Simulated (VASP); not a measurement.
# Cs2KTlF6 (Fm-3m) in VASP: a series of runs

Cs2KTlF6 is run at these levels: r2SCAN; tasks: single point, relaxation of cell and atoms.

All numbers are computed with VASP 6.6.1; they aren't measurements. Logs are shortened: lines on timing, memory, paths and dates and some standing lists are left out, and cuts for length are marked.

## (1) The cell of the first run

It takes space group Fm-3m (No. 225, cubic). Conventional cell: a = 9.612 Å, b = 9.612 Å, c = 9.612 Å, α = 90.00°, β = 90.00°, γ = 90.00°. K (site symmetry m-3m) has 6 F at 2.62 Å within 3.5 Å. Within 4.5 Å of Cs (site symmetry -43m) lie 12 F at 3.41 Å and 4 K at 4.16 Å and 4 Tl at 4.16 Å. Within 2.9 Å of Tl (site symmetry m-3m) lie 6 F at 2.19 Å. Within 2.9 Å of F (site symmetry 4mm) lie 1 Tl at 2.19 Å and 1 K at 2.62 Å.

## (2) Single point, r2SCAN

File POSCAR:

```
Cs2KTlF6
1.0
    6.7968050309      0.0000000000      0.0000000000
    3.3984025154      5.8862058213      0.0000000000
    3.3984025154      1.9620686071      5.5495680689
K Cs Tl F
1 2 1 6
Direct
    0.5000000000      0.5000000000      0.5000000000
    0.2500000000      0.2500000000      0.2500000000
    0.7500000000      0.7500000000      0.7500000000
    0.0000000000      0.0000000000      0.0000000000
    0.2273525099      0.7726474901      0.7726474901
    0.2273525099      0.7726474901      0.2273525099
    0.7726474901      0.2273525099      0.7726474901
    0.7726474901      0.7726474901      0.2273525099
    0.2273525099      0.2273525099      0.7726474901
    0.7726474901      0.2273525099      0.2273525099
```

File INCAR.step1:

```
SYSTEM = Cs2KTlF6
PREC     = Accurate       ! precision mode
ENCUT    = 520            ! plane-wave cutoff, eV
ISMEAR   = 0              ! smearing method
SIGMA    = 0.01           ! smearing width, eV
LREAL    = .FALSE.        ! projectors in reciprocal space
LASPH    = .TRUE.         ! aspherical terms in the spheres
NELM     = 60             ! most SCF steps
NBANDS   = 52             ! bands
GGA      = PE             ! functional
ALGO     = Normal         ! electronic algorithm
EDIFF    = 1E-4           ! SCF threshold, eV
LWAVE    = .TRUE.         ! write WAVECAR
LCHARG   = .FALSE.        ! write CHGCAR
```

File INCAR.step2:

```
SYSTEM = Cs2KTlF6
PREC     = Accurate       ! precision mode
ENCUT    = 520            ! plane-wave cutoff, eV
EDIFF    = 1E-7           ! SCF threshold, eV
ISMEAR   = 0              ! smearing method
SIGMA    = 0.01           ! smearing width, eV
LREAL    = .FALSE.        ! projectors in reciprocal space
LASPH    = .TRUE.         ! aspherical terms in the spheres
NELM     = 60             ! most SCF steps
ALGO     = Normal         ! electronic algorithm
ISIF     = 2              ! what is computed and relaxed
LWAVE    = .FALSE.        ! write WAVECAR
LCHARG   = .TRUE.         ! write CHGCAR
METAGGA  = R2SCAN         ! meta-GGA
LMIXTAU  = .TRUE.       
LELF     = .TRUE.         ! ELF
LVHAR    = .TRUE.       
NBANDS   = 52             ! bands
ISTART   = 1
```

File KPOINTS:

```
Automatic mesh
0
G
  3 3 3
  0 0 0
```

Potentials or basis: VASP PAW PBE potentials, release 64 (K_sv, Cs_sv, Tl_d, F).

The run is started by

```console
$ cat potpaw_PBE.64/K_sv/POTCAR potpaw_PBE.64/Cs_sv/POTCAR potpaw_PBE.64/Tl_d/POTCAR potpaw_PBE.64/F/POTCAR > POTCAR
$ cp INCAR.step1 INCAR
$ mpirun -np 1 vasp_std > vasp.out
$ cp INCAR.step2 INCAR
$ mpirun -np 1 vasp_std > vasp.out
```

OUTCAR:

```text
SYSTEM = Cs2KTlF6
   PREC = Accurate
   ENCUT = 520
   EDIFF = 1E-7
   ISMEAR = 0
   LREAL = .FALSE.
   LASPH = .TRUE.
   NELM = 60
   ISIF = 2
   METAGGA = R2SCAN
   ISTART = 1

 ion  position               nearest neighbor table
   1  0.500  0.500  0.500-   5 2.62  10 2.62   7 2.62   8 2.62   9 2.62   6 2.62
   2  0.250  0.250  0.250-
   3  0.750  0.750  0.750-
   4  0.000  0.000  0.000-   5 2.19  10 2.19   9 2.19   8 2.19   7 2.19   6 2.19
   5  0.227  0.773  0.773-   4 2.19   1 2.62
   6  0.227  0.773  0.227-   4 2.19   1 2.62
   7  0.773  0.227  0.773-   4 2.19   1 2.62
   8  0.773  0.773  0.227-   4 2.19   1 2.62
   9  0.227  0.227  0.773-   4 2.19   1 2.62
  10  0.773  0.227  0.227-   4 2.19   1 2.62

  LATTYP: Found a face centered cubic cell.
 ALAT       =     9.6121338554

  Lattice vectors:

 A1 = (   6.7968050309,   0.0000000000,   0.0000000000)
 A2 = (   3.3984025154,   5.8862058213,   0.0000000000)
 A3 = (   3.3984025154,   1.9620686071,   5.5495680689)

Analysis of symmetry for initial positions (statically):
[... 33 lines left out ...]
                                     Primitive cell

  volume of cell :     222.0238

  direct lattice vectors                    reciprocal lattice vectors
     6.796805031  0.000000000  0.000000000     0.147127951 -0.084944362 -0.060064735
     3.398402515  5.886205821  0.000000000     0.000000000  0.169888725 -0.060064735
     3.398402515  1.962068607  5.549568069     0.000000000  0.000000000  0.180194204

  length of vectors
     6.796805031  6.796805031  6.796805031     0.180194204  0.180194204  0.180194204

  position of ions in fractional coordinates (direct lattice)
     0.500000000  0.500000000  0.500000000
     0.250000000  0.250000000  0.250000000
     0.750000000  0.750000000  0.750000000
     0.000000000  0.000000000  0.000000000
     0.227352510  0.772647490  0.772647490
     0.227352510  0.772647490  0.227352510
     0.772647490  0.227352510  0.772647490
     0.772647490  0.772647490  0.227352510
     0.227352510  0.227352510  0.772647490
     0.772647490  0.227352510  0.227352510

  ion indices of the primitive-cell ions
   primitive index   ion index
                 1           1
                 2           2
                 3           3
                 4           4
                 5           5
                 6           6
                 7           7
                 8           8
                 9           9
                10          10

----------------------------------------------------------------------------------------

 KPOINTS: Automatic mesh

Automatic generation of k-mesh.
 Grid dimensions read from file:
 generate k-points for:    3    3    3

 Generating k-lattice:

  Cartesian coordinates                     Fractional coordinates (reciprocal lattice)
     0.049042650 -0.028314787 -0.020021578     0.333333333  0.000000000  0.000000000
     0.000000000  0.056629575 -0.020021578     0.000000000  0.333333333 -0.000000000
     0.000000000  0.000000000  0.060064735     0.000000000  0.000000000  0.333333333

  Length of vectors
     0.060064735  0.060064735  0.060064735

  Shift w.r.t. Gamma in fractional coordinates (k-lattice)
     0.000000000  0.000000000  0.000000000

 Subroutine IBZKPT returns following result:
 ===========================================

 Found      4 irreducible k-points:

 Following reciprocal coordinates:
            Coordinates               Weight
  0.000000  0.000000  0.000000      1.000000
  0.333333 -0.000000 -0.000000      8.000000
  0.333333  0.333333  0.000000      6.000000
 -0.333333  0.333333  0.000000     12.000000
   k-points           NKPTS =      4   k-points in BZ     NKDIM =      4   number of bands    NBANDS=     52
   number of dos      NEDOS =    301   number of ions     NIONS =     10
   total plane-waves  NPLWV = 157464
   dimension x,y,z NGX =    54 NGY =   54 NGZ =   54
   dimension x,y,z NGXF=   108 NGYF=  108 NGZF=  108
   ions per type =               1   2   1   6
   NGX,Y,Z   is equivalent  to a cutoff of  13.21, 13.21, 13.21 a.u.
   NGXF,Y,Z  is equivalent  to a cutoff of  26.42, 26.42, 26.42 a.u.
 SYSTEM =  Cs2KTlF6
   PREC   = accura    normal or accurate (medium, high low for compatibility)
   ISTART =      1    job   : 0-new  1-cont  2-samecut
   ICHARG =      0    charge: 1-file 2-atom 10-const
   ISPIN  =      1    spin polarized calculation?
   LNONCOLLINEAR =      F non collinear calculations
   LSORBIT =      F    spin-orbit coupling
   LASPH  =      T    aspherical Exc in radial PAW
   ENCUT  =  520.0 eV  38.22 Ry    6.18 a.u.  12.64 12.64 12.64*2*pi/ulx,y,z
   NELM   =     60;   NELMIN=  2; NELMDL=  0     # of ELM steps
   EDIFF  = 0.1E-06   stopping-criterion for ELM
   LREAL  =      F    real-space projection
   EDIFFG = 0.1E-05   stopping-criterion for IOM
   NSW    =      0    number of steps for IOM
   IBRION =     -1    ionic relax: 0-MD 1-quasi-New 2-CG
   NFREE  =      0    steps in history (QN), initial steepest desc. (CG)
   ISIF   =      2    stress and relaxation
   ISYM   =      2    0-nonsym 1-usesym 2-fastsym
   POTIM  = 0.5000    time-step for ionic-motion
   TEBEG  =    0.0;   TEEND  =   0.0 temperature during run
   PSTRESS=    0.0 pullay stress
   NELECT =      82.0000    total number of electrons
   NUPDOWN=      -1.0000    fix difference up-down
   EMIN   =  10.00;   EMAX   =-10.00  energy-range for DOS
   EFERMI =   0.00;   METHOD = LEGACY
   ISMEAR =     0;   SIGMA  =   0.01  broadening in eV -4-tet -1-fermi 0-gaus
   EFERMI_NEDOS =   21; number of points for ismear=-14 and -15
   IALGO  =     38    algorithm
   IMIX   =      4    mixing-type and parameters
     AMIX     =   0.40;   BMIX     =  1.00
     AMIX_MAG =   1.60;   BMIX_MAG =  1.00
  volume/ion in A,a.u.               =      22.20       149.83
  Fermi-wavevector in a.u.,A,eV,Ry     =   1.174572  2.219619 18.770861  1.379619
  Thomas-Fermi vector in A             =   2.310967
   LORBIT       =      0    0 simple, 1 ext, 2 COOP (PROOUT), +10 PAW based schemes
   METAGGA = R2SCAN    functional components
   LHFCALC =     F    Hartree Fock is set to
   AEXX    =    0.0000 exact exchange contribution
   IVDW    =     0    specifies the selected vdW correction
   LEPSILON=     F    determine dielectric tensor
   LRPA    =     F    only Hartree local field effects (RPA)
 non-spin polarized calculation
 Gauss-broadening in eV      SIGMA  =   0.01
  energy-cutoff  :      520.00
  volume of cell :      222.02
 maximum number of plane-waves:      6002
 NGX is ok and might be reduce to    50
   NGX = 25   NGY = 25   NGZ = 25

 number of electron      82.0000024 magnetization

 Free energy of the ion-electron system (eV)
  ---------------------------------------------------
  ext. energy  EPLUGINS =         0.00000000
  ---------------------------------------------------
  free energy    TOTEN  =      -154.55329783 eV

  energy without entropy =     -154.55329783  energy(sigma->0) =     -154.55329783

 E-fermi :  -2.3998     XC(G=0):  -8.7911

 val. band max:       -2.4658350299   @ k =   0.3333  -0.0000  -0.0000
 cond. band min:       2.0007005011   @ k =   0.0000   0.0000   0.0000
 fundamental gap:      4.4665355310
 Fermi energy:        -2.3997713207

 k-point     1 :       0.0000    0.0000    0.0000
  band No.  band energies     occupation
      1     -29.3140      2.00000
      2     -23.3122      2.00000
      3     -23.1132      2.00000
      4     -23.1132      2.00000
      5     -23.0919      2.00000
      6     -23.0919      2.00000
[... 44 lines left out ...]
     51       7.9247      0.00000
     52       9.7582      0.00000

 k-point     2 :       0.3333   -0.0000   -0.0000
  band No.  band energies     occupation
      1     -29.3138      2.00000
      2     -23.3090      2.00000
      3     -23.1242      2.00000
      4     -23.1242      2.00000
      5     -23.0901      2.00000
      6     -23.0811      2.00000
[... 44 lines left out ...]
     51       8.0153      0.00000
     52       8.2633      0.00000

 k-point     3 :       0.3333    0.3333    0.0000
  band No.  band energies     occupation
      1     -29.3138      2.00000
      2     -23.2993      2.00000
      3     -23.1225      2.00000
      4     -23.1123      2.00000
      5     -23.0930      2.00000
      6     -23.0930      2.00000
[... 44 lines left out ...]
     51       8.1068      0.00000
     52       8.4647      0.00000

 k-point     4 :      -0.3333    0.3333    0.0000
  band No.  band energies     occupation
      1     -29.3138      2.00000
      2     -23.2978      2.00000
      3     -23.1239      2.00000
      4     -23.1182      2.00000
      5     -23.0976      2.00000
      6     -23.0876      2.00000
[... 44 lines left out ...]
     51       7.9008      0.00000
     52       7.9399      0.00000

------------------------ aborting loop because EDIFF is reached ----------------------------------------

  FORCE on cell =-STRESS in cart. coord.  units (eV):
  Direction    XX          YY          ZZ          XY          YZ          ZX
  --------------------------------------------------------------------------------------
  -------------------------------------------------------------------------------------
  Total       -2.6613325     -2.6613325     -2.6613325      0.0000000      0.0000000      0.0000000
  in kB      -19.2048219    -19.2048219    -19.2048219      0.0000000      0.0000000      0.0000000
  external PRESSURE =     -19.2048219 kB  Pullay stress =       0.0000000 kB

 VOLUME and BASIS-vectors are now :
 -----------------------------------------------------------------------------
  energy-cutoff  :      520.00
  volume of cell :      222.02
      direct lattice vectors                 reciprocal lattice vectors
     6.796805031  0.000000000  0.000000000     0.147127951 -0.084944362 -0.060064735
     3.398402515  5.886205821  0.000000000     0.000000000  0.169888725 -0.060064735
     3.398402515  1.962068607  5.549568069     0.000000000  0.000000000  0.180194204

 POSITION                                       TOTAL-FORCE (eV/Angst)
 -----------------------------------------------------------------------------------
      6.79681      3.92414      2.77478         0.000000      0.000000      0.000000
      3.39840      1.96207      1.38739         0.000000      0.000000      0.000000
     10.19521      5.88621      4.16218         0.000000      0.000000     -0.000000
      0.00000      0.00000      0.00000         0.000000      0.000000      0.000000
      6.79681      6.06395      4.28786         0.000000     -0.046312     -0.032748
      4.94367      4.99404      1.26171         0.040108     -0.023156      0.032748
      8.64994      2.85423      4.28786        -0.040108      0.023156     -0.032748
      8.64994      4.99404      1.26171        -0.040108     -0.023156      0.032748
      4.94367      2.85423      4.28786         0.040108      0.023156     -0.032748
      6.79681      1.78432      1.26171        -0.000000      0.046312      0.032748
 -----------------------------------------------------------------------------------
    total drift:                               -0.000000     -0.000000     -0.000000

  FREE ENERGIE OF THE ION-ELECTRON SYSTEM (eV)
  ---------------------------------------------------
  free  energy   TOTEN  =      -154.5532978324 eV

  energy  without entropy=     -154.5532978324  energy(sigma->0) =     -154.55329783
```

It took 9.4 min on 1 thread of Oxide Virtual Turin-like, shared host; peak memory 0.42 GiB.

Results:

```yaml
Free_energy: -154.5533 eV
Pressure: -1.9 GPa
Largest_force: 0.057 eV/Å
Band_gap_on_the_k_mesh: 4.47 eV, indirect (least direct gap 4.58 eV)
```

Forces in eV/Å, atoms in the order of the input:
```
K    0.000  0.000  0.000
Cs   0.000  0.000  0.000
Cs   0.000  0.000  0.000
Tl   0.000  0.000  0.000
F    0.000 -0.046 -0.033
F    0.040 -0.023  0.033
F   -0.040  0.023 -0.033
F   -0.040 -0.023  0.033
F    0.040  0.023 -0.033
F    0.000  0.046  0.033
```

Caveat: the PAW data sets were made with another functional, which shifts forces and pressure a little; spin-orbit coupling is left out, which moves the levels of the heavy elements. A k mesh can miss the band edges.

## (3) Relaxation of cell and atoms, r2SCAN, target pressure -2 GPa, at which the enthalpy is minimised

This run uses another cell than the first one, of 21.89 Å³/atom, 0.986 times its volume.

File POSCAR:

```
Cs2KTlF6
1.0
    6.7649410000      0.0000000000      0.0000000000
    3.3824705000      5.8586107611      0.0000000000
    3.3824705000      1.9528702537      5.5235511967
K Cs Tl F
1 2 1 6
Direct
    0.5000000000      0.5000000000      0.5000000000
    0.2500000000      0.2500000000      0.2500000000
    0.7500000000      0.7500000000      0.7500000000
    0.0000000000      0.0000000000      0.0000000000
    0.2303080000      0.7696920000      0.7696920000
    0.2303080000      0.7696920000      0.2303080000
    0.7696920000      0.2303080000      0.7696920000
    0.7696920000      0.7696920000      0.2303080000
    0.2303080000      0.2303080000      0.7696920000
    0.7696920000      0.2303080000      0.2303080000
```

File INCAR.step1:

```
  PREC = Accurate
  ENCUT = 600
  ISMEAR = 0
  SIGMA = 0.01
  LREAL = F
  LASPH = T
  NELM = 80
  GGA = PE
  ALGO = Normal
  EDIFF = 1E-4
  LWAVE = T
  LCHARG = F
```

File INCAR.step2:

```
  PREC = Accurate
  ENCUT = 600
  EDIFF = 1E-6
  ISMEAR = 0
  SIGMA = 0.01
  LREAL = F
  LASPH = T
  NELM = 80
  ALGO = Normal
  ISIF = 3
  LWAVE = F
  LCHARG = F
  METAGGA = R2SCAN
  LMIXTAU = T
  IBRION = 2
  NSW = 80
  EDIFFG = -0.01
  PSTRESS = -20.0
  ISTART = 1
```

File KPOINTS:

```
Automatic mesh
0
Gamma
  3 3 3
```

Potentials or basis: VASP PAW PBE potentials, release 64 (K_sv, Cs_sv, Tl_d, F).

The run is started by

```console
$ cat potpaw_PBE.64/K_sv/POTCAR potpaw_PBE.64/Cs_sv/POTCAR potpaw_PBE.64/Tl_d/POTCAR potpaw_PBE.64/F/POTCAR > POTCAR
$ cp INCAR.step1 INCAR
$ mpirun -np 1 vasp_std > vasp.out
$ cp INCAR.step2 INCAR
$ mpirun -np 1 vasp_std > vasp.out
```

Wall time 23 min (1 thread of Oxide Virtual Turin-like, shared host); peak memory 0.47 GiB.

The run converged. Its results:

- Free energy: -154.5727 eV
- Relaxed volume: 22.13 Å³/atom
- Relaxed cell: a = 6.789 Å, b = 6.789 Å, c = 6.789 Å, α = 60.00°, β = 60.00°, γ = 60.00°
- Space group after relaxing (to 0.05 Å): Fm-3m (No. 225)
- Energy change on relaxing (the enthalpy is what falls): +1.5 meV/atom
- Ionic steps: 5
- Pressure after relaxing: -2.0 GPa
- Largest force after relaxing: 0.006 eV/Å
- Band gap on the k mesh: 4.45 eV, indirect (least direct gap 4.56 eV)

Forces in eV/Å, atoms in the order of the input:
```
K    0.000  0.000  0.000
Cs   0.000  0.000  0.000
Cs   0.000  0.000  0.000
Tl   0.000  0.000  0.000
F    0.000 -0.005 -0.004
F    0.004 -0.003  0.004
F   -0.004  0.003 -0.004
F   -0.004 -0.003  0.004
F    0.004  0.003 -0.004
F    0.000  0.005  0.004
```

The path:
```tsv
step	energy change (eV)	largest force (eV/Å)	pressure (GPa)	volume (Å³)
1	0.0000	0.2399	-2.25	218.92
2	-0.0236	0.0496	-1.71	217.82
3	-0.0248	0.0329	-1.66	217.73
4	-0.0117	0.0183	-1.78	219.01
5	0.0148	0.0064	-1.97	221.29
```

Final structure:
```
K Cs Tl F
1.0
     6.78928    0.00000    0.00000
     3.39464    5.87969    0.00000
     3.39464    1.95990    5.54343
K Cs Tl F
1 2 1 6
Direct
  0.50000 0.50000 0.50000
  0.25000 0.25000 0.25000
  0.75000 0.75000 0.75000
  0.00000 0.00000 0.00000
  0.22788 0.77212 0.77212
  0.22788 0.77212 0.22788
  0.77212 0.22788 0.77212
  0.77212 0.77212 0.22788
  0.22788 0.22788 0.77212
  0.77212 0.22788 0.22788
```

Levels at points of the mesh, in eV from the valence-band top:
```
           k point  band 37  band 38  band 39  band 40  band 41  band 42  band 43  band 44  band 45  band 46
(0.00, 0.00, 0.00)    -0.38    -0.38    -0.38    -0.11    -0.11     4.45     8.43     8.43     8.51     8.68
```

Caveat: the cell is relaxed towards a set pressure, so the enthalpy falls and the energy may rise; the PAW data sets were made with another functional, which shifts forces and pressure a little; spin-orbit coupling is left out, which moves the levels of the heavy elements.
